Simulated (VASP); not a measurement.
# G0W0 gap of CdTe against strain, part 2 of 4

Wanted: the deformation potential of the gap of CdTe, from G0W0. The cell is of the zinc-blende type, one of the forms listed for this formula. The start is a cell from a database of measured crystal structures.

VASP 6.6.1, plane waves and PAW; the level of theory is named at each step.

So far, gap on the k-mesh (eV): step 3 (empty bands) 1.37.

The database entry behind the starting cell differs from later determinations by our own check (an axis about 1.1 % short against later determinations), so it need not match the best structure at ambient conditions.

### Step 4. G0W0

This step: G0W0 on r2SCAN; plane waves and PAW (Te_GW, Cd_GW) (VASP 6.6.1).

One pass of GW corrects the levels to first order, with G and W from the starting orbitals.

Contents of INCAR:

```
SYSTEM = CdTe
PREC = Accurate
ENCUT = 300
ISMEAR = 0
SIGMA = 0.01
LREAL = .FALSE.
METAGGA = R2SCAN
LASPH = .TRUE.
NBANDS = 280
ALGO = EVGW0
NELMGW = 1
ENCUTGW = 150
NOMEGA = 48
PRECFOCK = Fast
NBANDSGW = 24
LWAVE = .FALSE.
LCHARG = .FALSE.
```

Contents of POSCAR:

```
CdTe
1.0
    0.0000000000      3.2050000000      3.2050000000
    3.2050000000      0.0000000000      3.2050000000
    3.2050000000      3.2050000000      0.0000000000
Te Cd
1 1
Direct
    0.7500000000      0.7500000000      0.7500000000
    0.0000000000      0.0000000000      0.0000000000
```

Contents of KPOINTS:

```
Automatic mesh
0
Gamma
6 6 6
0 0 0
```

Potentials, in the order of the species: Te_GW and Cd_GW (PBE family, release 64).

The run is started by

```
$ mpirun -np 8 vasp_std
```

What it wrote:

```text
[banner, memory and clock lines left out]
running    8 mpi-ranks, on    1 nodes
 distrk:  each k-point on    8 cores,    1 groups
 distr:  one band on    1 cores,    8 groups

 POSCAR found type information on POSCAR TeCd
 POSCAR found :  2 types and       2 ions
 [... a notice as in an earlier step ...]

 [... a notice as in an earlier step ...]

|                                                                             |
|           W    W    AA    RRRRR   N    N  II  N    N   GGGG   !!!           |
|           W    W   A  A   R    R  NN   N  II  NN   N  G    G  !!!           |
|           W    W  A    A  R    R  N N  N  II  N N  N  G       !!!           |
|           W WW W  AAAAAA  RRRRR   N  N N  II  N  N N  G  GGG   !            |
|           WW  WW  A    A  R   R   N   NN  II  N   NN  G    G                |
|           W    W  A    A  R    R  N    N  II  N    N   GGGG   !!!           |
|                                                                             |
|     The default for ENCUTGWSOFT is different in this version of VASP.       |
|     please manually set ENCUTGWSOFT =150 in the INCAR file.                 |
|                                                                             |

 LDA part: xc-table for (None), standard interpolation
 found WAVECAR, reading the header
 POSCAR, INCAR and KPOINTS ok, starting setup
 FFT: planning ... GRIDC
 FFT: planning ... GRID_SOFT
 FFT: planning ... GRID
 reading WAVECAR
 the WAVECAR file was read successfully
 initial charge from wavefunction
 available memory per node:     92.04 GB, setting MAXMEM to     94247

 The Fermi energy was updated, please check that it is located mid-gap
 values below the HOMO (VB) or above the LUMO (CB) will cause erroneous energies
 E-fermi :   4.0984

 calculate exact exchange contribution
 the WAVEDER file was read successfully
energies w=
    0.000    0.000    0.467    0.000    0.932    0.000    1.393    0.000
    1.848    0.000    2.297    0.000    2.739    0.000    3.173    0.000
    3.598    0.000    4.016    0.000    4.426    0.000    4.830    0.000
    5.227    0.000    5.620    0.000    6.010    0.000    6.398    0.000
    6.785    0.000    7.173    0.000    7.564    0.000    7.960    0.000
    8.362    0.000    8.773    0.000    9.196    0.000    9.633    0.000
   10.088    0.000   10.563    0.000   11.063    0.000   11.594    0.000
   12.161    0.000   12.770    0.000   13.431    0.000   14.154    0.000
   14.953    0.000   15.842    0.000   16.845    0.000   17.988    0.000
   19.309    0.000   20.858    0.000   22.704    0.000   24.947    0.000
   27.736    0.000   31.301    0.000   36.021    0.000   42.557    0.000
   52.193    0.000   67.777    0.000   97.147    0.000  172.654    0.000
 responsefunction array rank=     288
 LDA part: xc-table for (None), standard interpolation

 min. memory requirement per mpi rank    384.4 MB, per node   3075.3 MB

 allocating   6 responsefunctions rank=   288
 shmem allocating  48 responsefunctions rank=   288
 response function shared by NCSHMEM nodes    1
 Doing            6  frequencies on each core in blocks of           48
NQ=   1    0.0000    0.0000    0.0000,
|.........|.........|.........|.........|.........|.........|.........|.........
 performed       1268000 updates of chi_q(r,r)
 total number of BLAS operations        812.86 Gflops
NQ=   2    0.1667    0.0000    0.0000,
|.........|.........|.........|.........|.........|.........|.........|.........
 performed       3450000 updates of chi_q(r,r)
 total number of BLAS operations       2152.62 Gflops
NQ=   3    0.3333    0.0000    0.0000,
|.........|.........|.........|.........|.........|.........|.........|.........
 performed       5632000 updates of chi_q(r,r)
 total number of BLAS operations       3531.35 Gflops
NQ=   4    0.5000    0.0000    0.0000,
|.........|.........|.........|.........|.........|.........|.........|.........
 performed       7492000 updates of chi_q(r,r)
 total number of BLAS operations       4632.26 Gflops
NQ=   5    0.1667    0.1667    0.0000,
|.........|.........|.........|.........|.........|.........|.........|.........
 performed       9674000 updates of chi_q(r,r)
 total number of BLAS operations       6030.68 Gflops
NQ=   6    0.3333    0.1667    0.0000,
|.........|.........|.........|.........|.........|.........|.........|.........
 performed      13012000 updates of chi_q(r,r)
 total number of BLAS operations       8215.25 Gflops
NQ=   7    0.5000    0.1667    0.0000,
|.........|.........|.........|.........|.........|.........|.........|.........
 performed      16350000 updates of chi_q(r,r)
 total number of BLAS operations      10147.84 Gflops
NQ=   8   -0.3333    0.1667    0.0000,
|.........|.........|.........|.........|.........|.........|.........|.........
 performed      19688000 updates of chi_q(r,r)
 total number of BLAS operations      12138.33 Gflops
NQ=   9   -0.1667    0.1667    0.0000,
|.........|.........|.........|.........|.........|.........|.........|.........
 performed      22596000 updates of chi_q(r,r)
 total number of BLAS operations      13949.45 Gflops
NQ=  10    0.3333    0.3333    0.0000,
|.........|.........|.........|.........|.........|.........|.........|.........
 performed      24778000 updates of chi_q(r,r)
 total number of BLAS operations      15260.34 Gflops
NQ=  11    0.5000    0.3333    0.0000,
|.........|.........|.........|.........|.........|.........|.........|.........
 performed      28116000 updates of chi_q(r,r)
 total number of BLAS operations      17236.28 Gflops
NQ=  12   -0.3333    0.3333    0.0000,
|.........|.........|.........|.........|.........|.........|.........|.........
 performed      31024000 updates of chi_q(r,r)
 total number of BLAS operations      18907.40 Gflops
NQ=  13    0.5000    0.5000    0.0000,
|.........|.........|.........|.........|.........|.........|.........|.........
 performed      32695000 updates of chi_q(r,r)
 total number of BLAS operations      19770.31 Gflops
NQ=  14    0.5000    0.3333    0.1667,
|.........|.........|.........|.........|.........|.........|.........|.........
 performed      36436000 updates of chi_q(r,r)
 total number of BLAS operations      22017.57 Gflops
NQ=  15   -0.3333    0.3333    0.1667,
|.........|.........|.........|.........|.........|.........|.........|.........
 performed      39962000 updates of chi_q(r,r)
 total number of BLAS operations      24135.68 Gflops
NQ=  16   -0.3333    0.5000    0.1667,
|.........|.........|.........|.........|.........|.........|.........|.........
 performed      42883000 updates of chi_q(r,r)
 total number of BLAS operations      25789.57 Gflops
 resolving degeneracies of screened two electron integrals

 calculate QP shifts <psi_nk| G(iteration)W_0 |psi_nk>: iteration 1
 entering main loop
```

The job ended after 16 min (8 MPI ranks of AMD EPYC 7R43, shared host; peak memory 3.1 GiB).

Parts of OUTCAR (step 4):

```text
The static configuration has the point symmetry T_d .

 Found     16 irreducible k-points:

   k-points           NKPTS =     16   k-points in BZ     NKDIM =    216   number of bands    NBANDS=    280

   NELECT =      18.0000    total number of electrons

 E-fermi :   4.0984

 QP shifts <psi_nk| G(iteration)W_0 |psi_nk>: iteration 1
 for sc-GW calculations column KS-energies equals QP-energies in previous step
 and V_xc(KS)=  KS-energies - (<T + V_ion + V_H > + <T+V_H+V_ion>^1  + <V_x>^1)
 k-point   1 :       0.0000    0.0000    0.0000
  band No.  KS-energies  QP-energies   sigma(KS)   V_xc(KS)     V^pw_x(r,r')   Z            occupation Imag(sigma)
    ...
      6      -4.9246      -6.4254     -18.2578     -16.1532     -23.2597       0.7131       2.0000       0.1424
      7       3.4152       2.8792     -12.3698     -11.6780     -13.3691       0.7748       2.0000      -0.0119
      8       3.4152       2.8792     -12.3698     -11.6780     -13.3691       0.7748       2.0000      -0.0119
      9       3.4152       2.8792     -12.3698     -11.6780     -13.3691       0.7748       2.0000      -0.0119
     10       4.7816       4.7841      -9.3319      -9.3349      -5.7014       0.7936       0.0000      -0.0801
     11       8.4233       8.4749      -8.7333      -8.7996      -4.7437       0.7783       0.0000      -0.0805
     12       8.4233       8.4749      -8.7333      -8.7996      -4.7437       0.7783       0.0000      -0.0805
     13       8.4233       8.4749      -8.7333      -8.7996      -4.7437       0.7783       0.0000      -0.0805
    ...

 k-point   2 :       0.1667    0.0000    0.0000
  band No.  KS-energies  QP-energies   sigma(KS)   V_xc(KS)     V^pw_x(r,r')   Z            occupation Imag(sigma)
    ...
      6      -4.9260      -6.4244     -18.2531     -16.1493     -23.2569       0.7123       2.0000       0.1427
      7       1.6822       1.0798     -11.7309     -10.9381     -12.9536       0.7600       2.0000      -0.0049
      8       3.1674       2.6171     -12.2256     -11.5139     -13.2796       0.7732       2.0000      -0.0119
      9       3.1674       2.6171     -12.2256     -11.5139     -13.2796       0.7732       2.0000      -0.0119
     10       5.7830       5.8268      -9.5239      -9.5796      -5.8572       0.7879       0.0000      -0.0741
     11       8.5586       8.5640      -8.6645      -8.6715      -4.6377       0.7762       0.0000      -0.0863
     12       8.7856       8.8458      -8.8067      -8.8844      -4.7194       0.7741       0.0000      -0.0845
     13       8.7856       8.8458      -8.8067      -8.8844      -4.7194       0.7741       0.0000      -0.0845
    ...

 k-point   3 :       0.3333    0.0000    0.0000
  band No.  KS-energies  QP-energies   sigma(KS)   V_xc(KS)     V^pw_x(r,r')   Z            occupation Imag(sigma)
    ...
      6      -4.8258      -6.1667     -17.4845     -15.5965     -22.4367       0.7102       2.0000       0.1969
      7      -0.3396      -0.9808     -11.3501     -10.4665     -13.4397       0.7256       2.0000       0.0388
      8       2.7519       2.1807     -12.0337     -11.2907     -13.2037       0.7689       2.0000      -0.0116
      9       2.7519       2.1807     -12.0337     -11.2907     -13.2037       0.7689       2.0000      -0.0116
     10       5.8015       5.8444      -9.1850      -9.2395      -5.4372       0.7882       0.0000      -0.0707
     11       9.0566       9.1107      -8.6001      -8.6704      -4.4858       0.7704       0.0000      -0.0877
     12       9.0566       9.1107      -8.6001      -8.6704      -4.4858       0.7704       0.0000      -0.0877
     13      10.1811      10.1181      -8.3601      -8.2766      -3.8818       0.7548       0.0000      -0.1282
    ...

[... 7 parts as in an earlier step ...]

[... 5 further parts left out ...]
```

This step gave:

```yaml
quasiparticle_gap_on_the_mesh: 1.905 eV
smallest_direct_quasiparticle_gap_on_the_mesh: 1.905 eV
gap_of_the_starting_orbitals_on_the_mesh: 1.366 eV
```

GW takes the gap from 1.366 to 1.905 eV. Spin-orbit coupling is left out. The value holds for 280 bands, ENCUTGW = 150 eV and this mesh, and isn't shown to be converged in them.

### Step 5. Ground state of a strained cell, scale 0.94

This step: r2SCAN; plane waves and PAW (Te_GW, Cd_GW) (VASP 6.6.1).

The volume is scaled by 0.94, at the same cutoff, mesh and band count, and the chain is run again.

Contents of INCAR:

```
SYSTEM = CdTe
PREC = Accurate
ENCUT = 300
EDIFF = 1E-08
NELM = 100
ISMEAR = 0
SIGMA = 0.01
LREAL = .FALSE.
ALGO = Normal
METAGGA = R2SCAN
LASPH = .TRUE.
NBANDS = 15
LORBIT = 11
LWAVE = .TRUE.
LCHARG = .FALSE.
KPAR = 8
```

Contents of POSCAR:

```
CdTe
1.0
    0.0000000000      3.1395734784      3.1395734784
    3.1395734784      0.0000000000      3.1395734784
    3.1395734784      3.1395734784      0.0000000000
Te Cd
1 1
Direct
    0.7500000000      0.7500000000      0.7500000000
    0.0000000000      0.0000000000      0.0000000000
```

KPOINTS is that of step 4.

The run is started by

```
$ mpirun -np 8 vasp_std
```

What it wrote:

```text
[banner, memory and clock lines left out]
running    8 mpi-ranks, on    1 nodes
 distrk:  each k-point on    1 cores,    8 groups
 distr:  one band on    1 cores,    1 groups

 POSCAR found type information on POSCAR TeCd
 POSCAR found :  2 types and       2 ions
 [... a notice as in an earlier step ...]

 [... a notice as in an earlier step ...]

 LDA part: xc-table for (None), standard interpolation
 POSCAR, INCAR and KPOINTS ok, starting setup
 FFT: planning ... GRIDC
 FFT: planning ... GRID_SOFT
 FFT: planning ... GRID
 WAVECAR not read
 entering main loop
       N       E                     dE             d eps       ncg     rms          rms(c)
DAV:   1     0.163165970925E+02    0.16317E+02   -0.68096E+03   600   0.731E+02
DAV:   2    -0.480549237739E+02   -0.64372E+02   -0.62973E+02   676   0.221E+02
DAV:   3    -0.503174168638E+02   -0.22625E+01   -0.22575E+01   653   0.411E+01
DAV:   4    -0.504205742877E+02   -0.10316E+00   -0.10314E+00   716   0.947E+00
DAV:   5    -0.504222350701E+02   -0.16608E-02   -0.16608E-02   676   0.125E+00    0.556E+00
DAV:   6    -0.465407310211E+02    0.38815E+01   -0.26222E+00   585   0.210E+01    0.655E+00
DAV:   7    -0.465134486442E+02    0.27282E-01   -0.12468E-01   658   0.315E+00    0.402E+00
DAV:   8    -0.465165840312E+02   -0.31354E-02   -0.62447E-02   707   0.241E+00    0.351E-01
DAV:   9    -0.465175014743E+02   -0.91744E-03   -0.39502E-03   665   0.678E-01    0.162E-01
DAV:  10    -0.465174580243E+02    0.43450E-04   -0.95772E-04   661   0.338E-01    0.352E-02
DAV:  11    -0.465174503495E+02    0.76748E-05   -0.11423E-04   663   0.984E-02    0.363E-02
DAV:  12    -0.465174417784E+02    0.85712E-05   -0.36371E-05   648   0.719E-02    0.660E-03
DAV:  13    -0.465174426739E+02   -0.89558E-06   -0.30551E-06   658   0.172E-02    0.152E-03
DAV:  14    -0.465174428863E+02   -0.21236E-06   -0.17652E-07   735   0.352E-03    0.703E-04
DAV:  15    -0.465174430935E+02   -0.20723E-06   -0.21531E-08   542   0.142E-03    0.882E-05
DAV:  16    -0.465174431031E+02   -0.96072E-08   -0.33055E-09   415   0.534E-04
   1 F= -.46517443E+02 E0= -.46517443E+02  d E =-.278403E-25
 writing wavefunctions
```

Elapsed: 31 s, on 8 MPI ranks; peak memory 1.1 GiB; 4 min of CPU time.

OUTCAR, selected parts (step 5):

```text
   ENCUT  =  300.0 eV  22.05 Ry    4.70 a.u.   6.27  6.27  6.27*2*pi/ulx,y,z

   NELECT =      18.0000    total number of electrons

 E-fermi :   4.1704

 k-point     1 :       0.0000    0.0000    0.0000
  band No.  band energies     occupation
    ...
      5      -4.4460      2.00000
      6      -4.4460      2.00000
      7       4.1001      2.00000
      8       4.1001      2.00000
      9       4.1001      2.00000
     10       5.6705      0.00000
     11       9.0432      0.00000
     12       9.0433      0.00000
     13       9.0433      0.00000
     14      12.1831      0.00000
    ...

  Total        2.6502952      2.6502952      2.6502952      0.0000000      0.0000000      0.0000000
  in kB       68.6061242     68.6061242     68.6061242      0.0000000      0.0000000      0.0000000
  external PRESSURE =      68.6061242 kB  Pullay stress =       0.0000000 kB

 POSITION                                       TOTAL-FORCE (eV/Angst)
 -----------------------------------------------------------------------------------
      4.70936      4.70936      4.70936         0.000000     -0.000000      0.000000
      0.00000      0.00000      0.00000        -0.000000      0.000000     -0.000000
 -----------------------------------------------------------------------------------
    total drift:                               -0.000007     -0.000007     -0.000007

  FREE ENERGIE OF THE ION-ELECTRON SYSTEM (eV)
  ---------------------------------------------------
  free  energy   TOTEN  =       -46.5174431031 eV

  energy  without entropy=      -46.5174431031  energy(sigma->0) =      -46.51744310

[... 4 parts as in an earlier step ...]

[... 12 further parts left out ...]
```

This step gave:

* free energy (TOTEN): -46.52 eV
* Fermi energy: 4.170 eV
* pressure: 6.861 GPa
* gap on the k-mesh: 1.570 eV
* least direct gap on the k-mesh: 1.570 eV

The run ends at a pressure of 6.86 GPa.

### Step 6. Empty bands, scale 0.94

The empty bands are made again, for the run that follows.

Contents of INCAR:

```
SYSTEM = CdTe
PREC = Accurate
ENCUT = 300
ISMEAR = 0
SIGMA = 0.01
LREAL = .FALSE.
METAGGA = R2SCAN
LASPH = .TRUE.
NBANDS = 280
ALGO = Exact
NELM = 1
LWAVE = .TRUE.
LCHARG = .FALSE.
LOPTICS = .TRUE.
NEDOS = 1000
CSHIFT = 0.1
```

POSCAR is that of step 5.

KPOINTS is that of step 5.

The run is started by

```
$ mpirun -np 8 vasp_std
```

What it wrote:

```text
[... set-up lines as in an earlier step ...]
 entering main loop
       N       E                     dE             d eps       ncg     rms          rms(c)
DIA:   1    -0.465174430891E+02   -0.46517E+02    0.00000E+00     0   0.000E+00
   1 F= -.46517443E+02 E0= -.46517443E+02  d E =-.193172E-28
 writing wavefunctions
 optical routines
 imaginary and real dielectric function
 direction            1
 direction            2
 direction            3
```

It took 40 s on 8 MPI ranks; peak memory 0.94 GiB.

From OUTCAR (step 6):

```text
  Total        2.6501136      2.6501136      2.6501136      0.0000000      0.0000000     -0.0000000
  in kB       68.6014217     68.6014217     68.6014217      0.0000000      0.0000000     -0.0000000
  external PRESSURE =      68.6014217 kB  Pullay stress =       0.0000000 kB

 POSITION                                       TOTAL-FORCE (eV/Angst)
 -----------------------------------------------------------------------------------
      4.70936      4.70936      4.70936         0.000000      0.000000      0.000000
      0.00000      0.00000      0.00000        -0.000000     -0.000000     -0.000000
 -----------------------------------------------------------------------------------
    total drift:                               -0.000007     -0.000007     -0.000007

  FREE ENERGIE OF THE ION-ELECTRON SYSTEM (eV)
  ---------------------------------------------------
  free  energy   TOTEN  =       -46.5174430891 eV

  energy  without entropy=      -46.5174430891  energy(sigma->0) =      -46.51744309

[... 2 parts as in an earlier step ...]

[... 1 further part left out ...]
[key lines of the parts left out:]
E-fermi :   4.1754
```

[end of part 2 of 4]

[Lines on the potential files, build, host, timing and source positions are cut from VASP's logs without a mark.]

[Logs are printed without paths, hosts, clocks, repeated set-up lines and the standing remarks that a program may print on its own settings, such as how far it seeks lower states.]

[Hosts, paths, dates, database ids (printed as entryN), source tags and the programs' standing remarks are cut or masked in the printed files.]

[Pressures printed for these runs are not shown converged in the cutoff: they can be off by several GPa and have the wrong sign.]

[In band tables of VASP the shares of atoms and orbitals are scaled to a sum of 1 inside the atoms' spheres.]
